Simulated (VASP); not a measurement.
# Hf6SnO16 (a cell with a defect) in VASP: a series of runs

The runs below take Hf6SnO16 (a cell with a defect) through single point, with PBE, LDA.

Program: VASP 6.6.1. These are calculated values, not measurements. Logs are shortened: lines on timing, memory, paths and dates and some standing lists are left out, and cuts for length are marked.

### Step 1. The cell of the first run

The cell holds a defect, 23 atoms: a = 7.471 Å, b = 6.784 Å, c = 7.336 Å, α = 63.75°, β = 65.72°, γ = 61.72°.

### Step 2. Single point, PBE

INCAR

```
ALGO = Normal
EDIFF = 1E-6
ENCUT = 520
GGA = PE
GGA_COMPAT = False
ISIF = 2
ISMEAR = -1
LASPH = True
LCHARG = False
LREAL = False
LWAVE = False
NBANDS = 102
NELECT = 174.0
NELM = 120
PREC = Accurate
SIGMA = 0.01
```

KPOINTS

```
Automatic mesh
0
Gamma
  1 1 1
  0.25 0.25 0.25
```

POSCAR

```
Hf6SnO16
1.0
   -0.8929106200      5.2124939800      5.2775973300
    4.2687115500      0.0000000000      5.2725637200
    5.1616221700      5.2124939800     -0.0050336100
Hf Sn O
6 1 16
Direct
    0.4501654112      0.2615393485      0.0178107648
    0.9265194256      0.7692138988      0.5037621304
    0.0250846358      0.7736256761      0.9300044289
    0.0632625729      0.2379789852      0.4844930717
    0.5589147274      0.7258660276      0.9773811476
    0.9916695302      0.2229924739      0.0483733017
    0.5069087792      0.2918033027      0.4660525363
    0.0905541800      0.8727231036      0.6058617802
    0.6752858002      0.3354760559      0.0453784373
    0.0993899484      0.4136359057      0.1354486921
    0.6124982020      0.9276483380      0.6484108802
    0.3425427083      0.6490688875      0.9417795424
    0.8546333199      0.1708124042      0.3762335213
    0.3945372912      0.1363107530      0.3502626097
    0.9031866705      0.5812089417      0.8621527304
    0.3013559440      0.0189715115      0.0609560332
    0.8216947032      0.5184226511      0.5372354034
    0.0705077303      0.1094151132      0.7983466065
    0.5431696517      0.5999615243      0.2809256885
    0.1865052775      0.4722756531      0.4835950648
    0.7029626868      0.9579404740      0.9689245199
    0.4360692692      0.3652643311      0.7262125528
    0.9563855775      0.8776682728      0.1906908552
```

Potentials or basis: VASP PAW PBE potentials, release 64 (Hf_pv, Sn_d, O).

Command:

```sh
$ cat potpaw_PBE.64/Hf_pv/POTCAR potpaw_PBE.64/Sn_d/POTCAR potpaw_PBE.64/O/POTCAR > POTCAR
$ mpirun -np 1 vasp_std > vasp.out
```

OUTCAR:

```text
EDIFF = 1E-6
   ENCUT = 520
   GGA = PE
   ISIF = 2
   ISMEAR = -1
   LASPH = True
   LREAL = False
   NELECT = 174.0
   NELM = 120
   PREC = Accurate

 ion  position               nearest neighbor table
   1  0.450  0.262  0.018-  22 1.97   9 2.07  21 2.09  14 2.12  12 2.22  16 2.24  10 2.25   3 3.44
                             5 3.45   4 3.45   6 3.47   5 3.47   7 3.59   7 3.81
   2  0.927  0.769  0.504-  23 2.03  20 2.04  17 2.07  11 2.09   8 2.14  13 2.31  15 2.33   4 3.30
                             5 3.42   7 3.43   6 3.44   3 3.51   4 3.71
   3  0.025  0.774  0.930-   8 2.07  21 2.08  23 2.11  12 2.13  10 2.17  18 2.18  15 2.20   6 3.40
                             4 3.42   1 3.44   2 3.51   5 3.51   6 3.55
   4  0.063  0.238  0.484-  17 1.96  18 2.08  14 2.13   8 2.17  20 2.18  10 2.26  13 2.30   2 3.30
                             3 3.42   7 3.45   1 3.45   6 3.50   2 3.71
   5  0.559  0.726  0.977-  19 1.97  12 2.05  16 2.12  11 2.16  15 2.20   9 2.24  21 2.26   2 3.42
                             6 3.42   1 3.45   1 3.47   7 3.50   3 3.51
   6  0.992  0.223  0.048-  18 2.06  16 2.08   9 2.12  15 2.12  13 2.13  23 2.20  10 2.21   3 3.40
                             5 3.42   2 3.44   1 3.47   4 3.50   3 3.55   7 3.64
   7  0.507  0.292  0.466-  22 1.98  19 2.00  20 2.09  11 2.15  14 2.18  13 2.22   9 2.75   2 3.43
                             4 3.45   5 3.50   1 3.59   6 3.64   1 3.81
   8  0.091  0.873  0.606-   3 2.07   2 2.14   4 2.17
   9  0.675  0.335  0.045-   1 2.07   6 2.12   5 2.24   7 2.75
  10  0.099  0.414  0.135-   3 2.17   6 2.21   1 2.25   4 2.26
  11  0.612  0.928  0.648-   2 2.09   7 2.15   5 2.16
  12  0.343  0.649  0.942-   5 2.05   3 2.13   1 2.22
  13  0.855  0.171  0.376-   6 2.13   7 2.22   4 2.30   2 2.31
  14  0.395  0.136  0.350-   1 2.12   4 2.13   7 2.18
  15  0.903  0.581  0.862-   6 2.12   5 2.20   3 2.20   2 2.33
  16  0.301  0.019  0.061-   6 2.08   5 2.12   1 2.24
  17  0.822  0.518  0.537-   4 1.96   2 2.07
  18  0.071  0.109  0.798-   6 2.06   4 2.08   3 2.18
  19  0.543  0.600  0.281-   5 1.97   7 2.00
  20  0.187  0.472  0.484-   2 2.04   7 2.09   4 2.18
  21  0.703  0.958  0.969-   3 2.08   1 2.09   5 2.26
  22  0.436  0.365  0.726-   1 1.97   7 1.98
  23  0.956  0.878  0.191-   2 2.03   3 2.11   6 2.20

  LATTYP: Found a base centered monoclinic cell.
 ALAT       =    10.3232492488
 B/A-ratio  =     1.0098552993
 C/A-ratio  =     0.6571515129
 COS(beta)  =    -0.6284796796

  Lattice vectors:

 A1 = (  -5.1616221700,   5.2124939800,   0.0050336100)
 A2 = (  -5.1616221700,  -5.2124939800,   0.0050336100)
 A3 = (   4.2687115500,   0.0000000000,   5.2725637200)

Analysis of symmetry for initial positions (statically):
=====================================================================
 Subroutine PRICEL returns:
 Original cell was already a primitive cell.

 Routine SETGRP: Setting up the symmetry group for a
 base centered monoclinic supercell.

 Subroutine GETGRP returns: Found  1 space group operations
 (whereof  1 operations were pure point group operations)
 out of a pool of  4 trial point group operations.

The static configuration has the point symmetry C_1 .

Analysis of symmetry for dynamics (positions and initial velocities):
=====================================================================
 Subroutine PRICEL returns:
 Original cell was already a primitive cell.

 Routine SETGRP: Setting up the symmetry group for a
 base centered monoclinic supercell.

 Subroutine GETGRP returns: Found  1 space group operations
 (whereof  1 operations were pure point group operations)
 out of a pool of  4 trial point group operations.

The dynamic configuration has the point symmetry C_1 .

 Subroutine INISYM returns: Found  1 space group operations
 (whereof  1 operations are pure point group operations),
 and found     1 'primitive' translations

----------------------------------------------------------------------------------------

                                     Primitive cell

  volume of cell :     283.9399

  direct lattice vectors                    reciprocal lattice vectors
    -0.892910620  5.212493980  5.277597330    -0.096792351  0.095923372  0.078363895
     4.268711550  0.000000000  5.272563720     0.096977163 -0.095923372  0.111147536
     5.161622170  5.212493980 -0.005033610     0.096792351  0.095923372 -0.078363895

  length of vectors
     7.471306207  6.783938862  7.335697803     0.157197177  0.175953511  0.157197177

  position of ions in fractional coordinates (direct lattice)
     0.450165411  0.261539349  0.017810765
     0.926519426  0.769213899  0.503762130
     0.025084636  0.773625676  0.930004429
     0.063262573  0.237978985  0.484493072
     0.558914727  0.725866028  0.977381148
     0.991669530  0.222992474  0.048373302
[... 15 lines left out ...]
     0.436069269  0.365264331  0.726212553
     0.956385578  0.877668273  0.190690855

  ion indices of the primitive-cell ions
[... 55 lines left out ...]
   LSORBIT =      F    spin-orbit coupling
   LASPH  =      T    aspherical Exc in radial PAW
   ENCUT  =  520.0 eV  38.22 Ry    6.18 a.u.  13.89 12.61 13.64*2*pi/ulx,y,z
   NELM   =    120;   NELMIN=  2; NELMDL= -5     # of ELM steps
   EDIFF  = 0.1E-05   stopping-criterion for ELM
   LREAL  =      F    real-space projection
   EDIFFG = 0.1E-04   stopping-criterion for IOM
   NSW    =      0    number of steps for IOM
   IBRION =     -1    ionic relax: 0-MD 1-quasi-New 2-CG
   NFREE  =      0    steps in history (QN), initial steepest desc. (CG)
   ISIF   =      2    stress and relaxation
   ISYM   =      2    0-nonsym 1-usesym 2-fastsym
   POTIM  = 0.5000    time-step for ionic-motion
   TEBEG  =    0.0;   TEEND  =   0.0 temperature during run
   PSTRESS=    0.0 pullay stress
   NELECT =     174.0000    total number of electrons
   NUPDOWN=      -1.0000    fix difference up-down
   EMIN   =  10.00;   EMAX   =-10.00  energy-range for DOS
   EFERMI =   0.00;   METHOD = LEGACY
   ISMEAR =    -1;   SIGMA  =   0.01  broadening in eV -4-tet -1-fermi 0-gaus
   EFERMI_NEDOS =   21; number of points for ismear=-14 and -15
   IALGO  =     38    algorithm
   IMIX   =      4    mixing-type and parameters
     AMIX     =   0.40;   BMIX     =  1.00
     AMIX_MAG =   1.60;   BMIX_MAG =  1.00
  volume/ion in A,a.u.               =      12.35        83.31
  Fermi-wavevector in a.u.,A,eV,Ry     =   1.390537  2.627733 26.308121  1.933592
  Thomas-Fermi vector in A             =   2.514462
   LORBIT       =      0    0 simple, 1 ext, 2 COOP (PROOUT), +10 PAW based schemes
   GGA     = PE    functional components
   LHFCALC =     F    Hartree Fock is set to
   AEXX    =    0.0000 exact exchange contribution
   IVDW    =     0    specifies the selected vdW correction
   LEPSILON=     F    determine dielectric tensor
   LRPA    =     F    only Hartree local field effects (RPA)
 non-spin polarized calculation
  energy-cutoff  :      520.00
  volume of cell :      283.94
 maximum number of plane-waves:      7636
 NGX is ok and might be reduce to    56
   NGX = 27   NGY = 25   NGZ = 27

 number of electron     173.9999993 magnetization

 Free energy of the ion-electron system (eV)
  ---------------------------------------------------
  ext. energy  EPLUGINS =         0.00000000
  ---------------------------------------------------
  free energy    TOTEN  =      -195.25677913 eV

  energy without entropy =     -195.25677913  energy(sigma->0) =     -195.25677913

 E-fermi :   3.1393     XC(G=0): -11.0165

 val. band max:        2.7832633790   @ k =  -0.0000  -0.2500  -0.0000
 cond. band min:       6.3076926229   @ k =  -0.0000  -0.2500  -0.0000
 fundamental gap:      3.5244292439
 Fermi energy:         3.1392608046

 k-point     1 :       0.2500    0.2500    0.2500
  band No.  band energies     occupation
      1     -27.2322      2.00000
      2     -27.1472      2.00000
      3     -27.0927      2.00000
      4     -27.0830      2.00000
      5     -27.0420      2.00000
      6     -26.9529      2.00000
[... 91 lines left out ...]
     98       8.6872      0.00000
     99       8.8100      0.00000

 k-point     2 :      -0.0000   -0.2500   -0.0000
  band No.  band energies     occupation
      1     -27.2311      2.00000
      2     -27.1464      2.00000
      3     -27.0921      2.00000
      4     -27.0815      2.00000
      5     -27.0482      2.00000
      6     -26.9580      2.00000
[... 91 lines left out ...]
     98       8.5876      0.00000
     99       8.8433      0.00000
 [bands above 99 left out]

------------------------ aborting loop because EDIFF is reached ----------------------------------------

  FORCE on cell =-STRESS in cart. coord.  units (eV):
  Direction    XX          YY          ZZ          XY          YZ          ZX
  --------------------------------------------------------------------------------------
  -------------------------------------------------------------------------------------
  Total       34.7128852     35.5970710     30.7731134      1.1913355     -2.2909922     -3.4458445
  in kB      195.8731607    200.8623243    173.6423508      6.7223065    -12.9272999    -19.4437438
  external PRESSURE =     190.1259453 kB  Pullay stress =       0.0000000 kB

 VOLUME and BASIS-vectors are now :
 -----------------------------------------------------------------------------
  energy-cutoff  :      520.00
  volume of cell :      283.94
      direct lattice vectors                 reciprocal lattice vectors
    -0.892910620  5.212493980  5.277597330    -0.096792351  0.095923372  0.078363895
     4.268711550  0.000000000  5.272563720     0.096977163 -0.095923372  0.111147536
     5.161622170  5.212493980 -0.005033610     0.096792351  0.095923372 -0.078363895

 POSITION                                       TOTAL-FORCE (eV/Angst)
 -----------------------------------------------------------------------------------
      0.80641      2.43932      3.75469        -0.012530     -0.050722      0.042934
      5.05648      7.45533      8.94299        -0.103717      0.106396     -0.119585
      8.08032      4.97840      4.20670        -0.068835      0.003290      0.083013
      3.46015      2.85517      1.58620         0.111725      0.005560      0.103582
      7.64432      8.00793      6.77198         0.009118      0.059325     -0.051067
      0.31610      5.42122      6.40913         0.033711     -0.004693     -0.050736
[... 15 lines left out ...]
      4.91827      6.05839      4.22362         0.200691      0.185627      0.001304
      3.87682      5.97913      9.67402         0.018945      0.081783      0.003250
 -----------------------------------------------------------------------------------
    total drift:                                0.000806      0.000918     -0.000684

  FREE ENERGIE OF THE ION-ELECTRON SYSTEM (eV)
  ---------------------------------------------------
  free  energy   TOTEN  =      -195.2567791288 eV

  energy  without entropy=     -195.2567791288  energy(sigma->0) =     -195.25677913
```

Run time: 2.4 min. Hardware: 1 thread of Intel Xeon (Emerald Rapids), shared host; peak memory 0.41 GiB.

Results:

* Free energy: -195.2568 eV
* Largest force: 0.285 eV/Å

Forces on the atoms (eV/Å):
```
Hf  -0.013 -0.051  0.043
Hf  -0.104  0.106 -0.120
Hf  -0.069  0.003  0.083
Hf   0.112  0.006  0.104
Hf   0.009  0.059 -0.051
Hf   0.034 -0.005 -0.051
Sn   0.005 -0.049 -0.109
O    0.113 -0.043 -0.093
O   -0.120 -0.056  0.025
O   -0.098  0.008 -0.003
O   -0.045  0.108  0.064
O    0.153  0.053 -0.070
O   -0.220  0.091  0.081
O   -0.048 -0.135 -0.091
O    0.062 -0.019 -0.058
O    0.047  0.026  0.094
O   -0.009  0.142  0.098
O    0.062 -0.138 -0.060
O   -0.160 -0.183  0.148
O    0.054 -0.156 -0.023
O    0.014 -0.034 -0.016
O    0.201  0.186  0.001
O    0.019  0.082  0.003
```

Levels at points of the mesh, in eV from the Fermi level:
| k point | band 84 | band 85 | band 86 | band 87 | band 88 | band 89 | band 90 | band 91 |
| --- | --- | --- | --- | --- | --- | --- | --- | --- |
| (0.25, 0.25, 0.25) | -0.74 | -0.65 | -0.56 | -0.40 | 3.18 | 4.14 | 4.23 | 4.35 |

Caveat: the k points lie up to 0.55 Å⁻¹ apart; the cell carries a net charge on a neutralising background, which shifts energy and pressure; the cell is charged against a uniform background, so pressure and absolute levels hang on convention; spin-orbit coupling is left out, which moves the levels of the heavy elements.

### Step 3. Single point, LDA

INCAR

```
SYSTEM = Hf6SnO16
PREC     = Accurate       ! precision mode
ENCUT    = 520            ! plane-wave cutoff, eV
EDIFF    = 1E-6           ! SCF threshold, eV
ISMEAR   = -1             ! smearing method
SIGMA    = 0.01           ! smearing width, eV
LREAL    = .False.        ! projectors in reciprocal space
LASPH    = .True.         ! aspherical terms in the spheres
NELM     = 120            ! most SCF steps
ALGO     = Normal         ! electronic algorithm
ISIF     = 2              ! what is computed and relaxed
LWAVE    = .False.        ! write WAVECAR
LCHARG   = .False.        ! write CHGCAR
GGA      = CA             ! functional
NELECT   = 174.0        
NBANDS   = 102            ! bands
GGA_COMPAT= .False.
```

KPOINTS is that of step 2.

POSCAR

```
Hf6SnO16
1.0
   -0.8929106200      5.2124939800      5.2775973300
    4.2687115500      0.0000000000      5.2725637200
    5.1616221700      5.2124939800     -0.0050336100
Hf Sn O
6 1 16
Direct
    0.4501653900      0.2615393000      0.0178107800
    0.9265194000      0.7692138400      0.5037622500
    0.0250846400      0.7736257600      0.9300044400
    0.0632625800      0.2379790700      0.4844930200
    0.5589146600      0.7258661300      0.9773811200
    0.9916694900      0.2229924900      0.0483733000
    0.5069088400      0.2918033100      0.4660525600
    0.0905542000      0.8727230000      0.6058618500
    0.6752857300      0.3354760400      0.0453784800
    0.0993899300      0.4136358400      0.1354486800
    0.6124981800      0.9276483900      0.6484108800
    0.3425427100      0.6490689700      0.9417795400
    0.8546333700      0.1708124200      0.3762334500
    0.3945374100      0.1363107000      0.3502625800
    0.9031866400      0.5812088800      0.8621527400
    0.3013559500      0.0189715500      0.0609559500
    0.8216948000      0.5184226200      0.5372354000
    0.0705076900      0.1094151000      0.7983466300
    0.5431696500      0.5999614500      0.2809257700
    0.1865052400      0.4722756400      0.4835950300
    0.7029626500      0.9579404800      0.9689244800
    0.4360692600      0.3652643700      0.7262125200
    0.9563855900      0.8776682300      0.1906908500
```

Potentials or basis: VASP PAW LDA potentials, release 64 (Hf_pv, Sn_d, O).

Command:

```sh
$ cat potpaw_LDA.64/Hf_pv/POTCAR potpaw_LDA.64/Sn_d/POTCAR potpaw_LDA.64/O/POTCAR > POTCAR
$ mpirun -np 1 vasp_std > vasp.out
```

Run time: 2.1 min. Hardware: 1 thread of Intel Xeon 8481C, shared host; peak memory 0.33 GiB.

Results (log left out):

```
Free energy   : -215.3586 eV
Largest force : 0.747 eV/Å
```

Forces on the atoms (eV/Å):
```
Hf  -0.029 -0.117  0.043
Hf  -0.148  0.103 -0.185
Hf  -0.046 -0.059  0.110
Hf   0.242  0.045  0.199
Hf   0.050  0.172 -0.081
Hf   0.053  0.006 -0.107
Sn   0.148 -0.064 -0.074
O    0.439 -0.176 -0.252
O   -0.061 -0.088  0.060
O   -0.260  0.000  0.008
O   -0.094  0.319  0.231
O    0.204  0.168 -0.146
O   -0.401  0.072  0.077
O    0.202 -0.440  0.110
O    0.211  0.008 -0.099
O    0.005 -0.080  0.221
O   -0.294  0.523  0.444
O    0.129 -0.198 -0.209
O   -0.553 -0.399 -0.066
O    0.051 -0.232 -0.186
O   -0.002 -0.056 -0.060
O    0.116  0.374 -0.158
O    0.038  0.115  0.120
```

Levels at points of the mesh, in eV from the Fermi level:
| k point | band 85 | band 86 | band 87 | band 88 | band 89 | band 90 |
| --- | --- | --- | --- | --- | --- | --- |
| (0.25, 0.25, 0.25) | -0.60 | -0.51 | -0.34 | 3.11 | 4.04 | 4.13 |

Caveat: the k points lie up to 0.55 Å⁻¹ apart; the cell carries a net charge on a neutralising background, which shifts energy and pressure; the cell is charged against a uniform background, so pressure and absolute levels hang on convention; spin-orbit coupling is left out, which moves the levels of the heavy elements.

### Step 4. Single point, LDA

INCAR

```
SYSTEM = Hf6SnO16
PREC = Accurate
ENCUT = 520
EDIFF = 1E-6
ISMEAR = -1
SIGMA = 0.01
LREAL = .FALSE.
LASPH = .TRUE.
NELM = 120
ALGO = Normal
ISIF = 2
LWAVE = .FALSE.
LCHARG = .FALSE.
NELECT = 174.0
NBANDS = 102
GGA_COMPAT = .FALSE.
```

KPOINTS is that of step 3.

POSCAR

```
Hf6SnO16
1.0
   -0.8929106200      5.2124939800      5.2775973300
    4.2687115500      0.0000000000      5.2725637200
    5.1616221700      5.2124939800     -0.0050336100
Hf Sn O
6 1 16
Direct
    0.4489569600      0.2731779100      0.0193641100
    0.9448324300      0.7609283700      0.5121531700
    0.0162351900      0.7760716600      0.9484049900
    0.0815404300      0.2299207600      0.4930952300
    0.5578179100      0.7374161600      0.9790451500
    0.9829138400      0.2253671900      0.0668490500
    0.5009832800      0.7073611900      0.5308563200
    0.1533331500      0.8282034900      0.6206440200
    0.6653831500      0.3500426000      0.0548649600
    0.1048403200      0.4179073700      0.1345494600
    0.6135519000      0.8627441900      0.6464835600
    0.3327260000      0.6635970200      0.9511925900
    0.9175247800      0.1263196200      0.3909065800
    0.3954203100      0.0713550400      0.3484658000
    0.9084816500      0.5853879900      0.8613553000
    0.3048945500      0.0411213900      0.0279048500
    0.8214984500      0.5270143200      0.5127779300
    0.0515435200      0.1213758400      0.8061039500
    0.5715300700      0.6338949400      0.2706643700
    0.1863762300      0.4804907100      0.4596254600
    0.7065047900      0.9798934100      0.9361831700
    0.4648914000      0.3989586100      0.7158689400
    0.9376549100      0.8896329200      0.1983499400
```

Command:

```sh
$ cat potpaw_LDA.64/Hf_pv/POTCAR potpaw_LDA.64/Sn_d/POTCAR potpaw_LDA.64/O/POTCAR > POTCAR
$ mpirun -np 1 vasp_std > vasp.out
```

Wall time 80 s (1 thread of Intel Xeon (Emerald Rapids), shared host); peak memory 0.33 GiB.

It converged, with:

* Free energy: -215.3603 eV
* Largest force: 0.742 eV/Å

Forces in eV/Å, atoms in the order of the input:
```
Hf  -0.047 -0.165  0.085
Hf  -0.214 -0.051 -0.189
Hf  -0.061 -0.006  0.108
Hf   0.137 -0.113  0.167
Hf   0.026  0.113 -0.045
Hf   0.049  0.055 -0.107
Sn  -0.159  0.062  0.063
O    0.396 -0.074 -0.080
O   -0.202 -0.162  0.142
O   -0.211 -0.009  0.095
O   -0.203  0.439 -0.112
O    0.066  0.089 -0.056
O   -0.438  0.178  0.249
O    0.094 -0.321 -0.225
O    0.259  0.004 -0.003
O   -0.003  0.056  0.064
O   -0.051  0.240  0.185
O   -0.035 -0.118 -0.118
O   -0.109 -0.366  0.155
O    0.291 -0.520 -0.442
O   -0.009  0.075 -0.216
O    0.549  0.394  0.075
O   -0.125  0.200  0.205
```

Levels at points of the mesh, in eV from the Fermi level:
```
           k point  band 84  band 85  band 86  band 87  band 88  band 89  band 90  band 91
(0.25, 0.25, 0.25)    -0.70    -0.60    -0.51    -0.34     3.11     4.04     4.13     4.25
```

Caveat: the k points lie up to 0.55 Å⁻¹ apart; the cell carries a net charge on a neutralising background, which shifts energy and pressure; the cell is charged against a uniform background, so pressure and absolute levels hang on convention; spin-orbit coupling is left out, which moves the levels of the heavy elements.
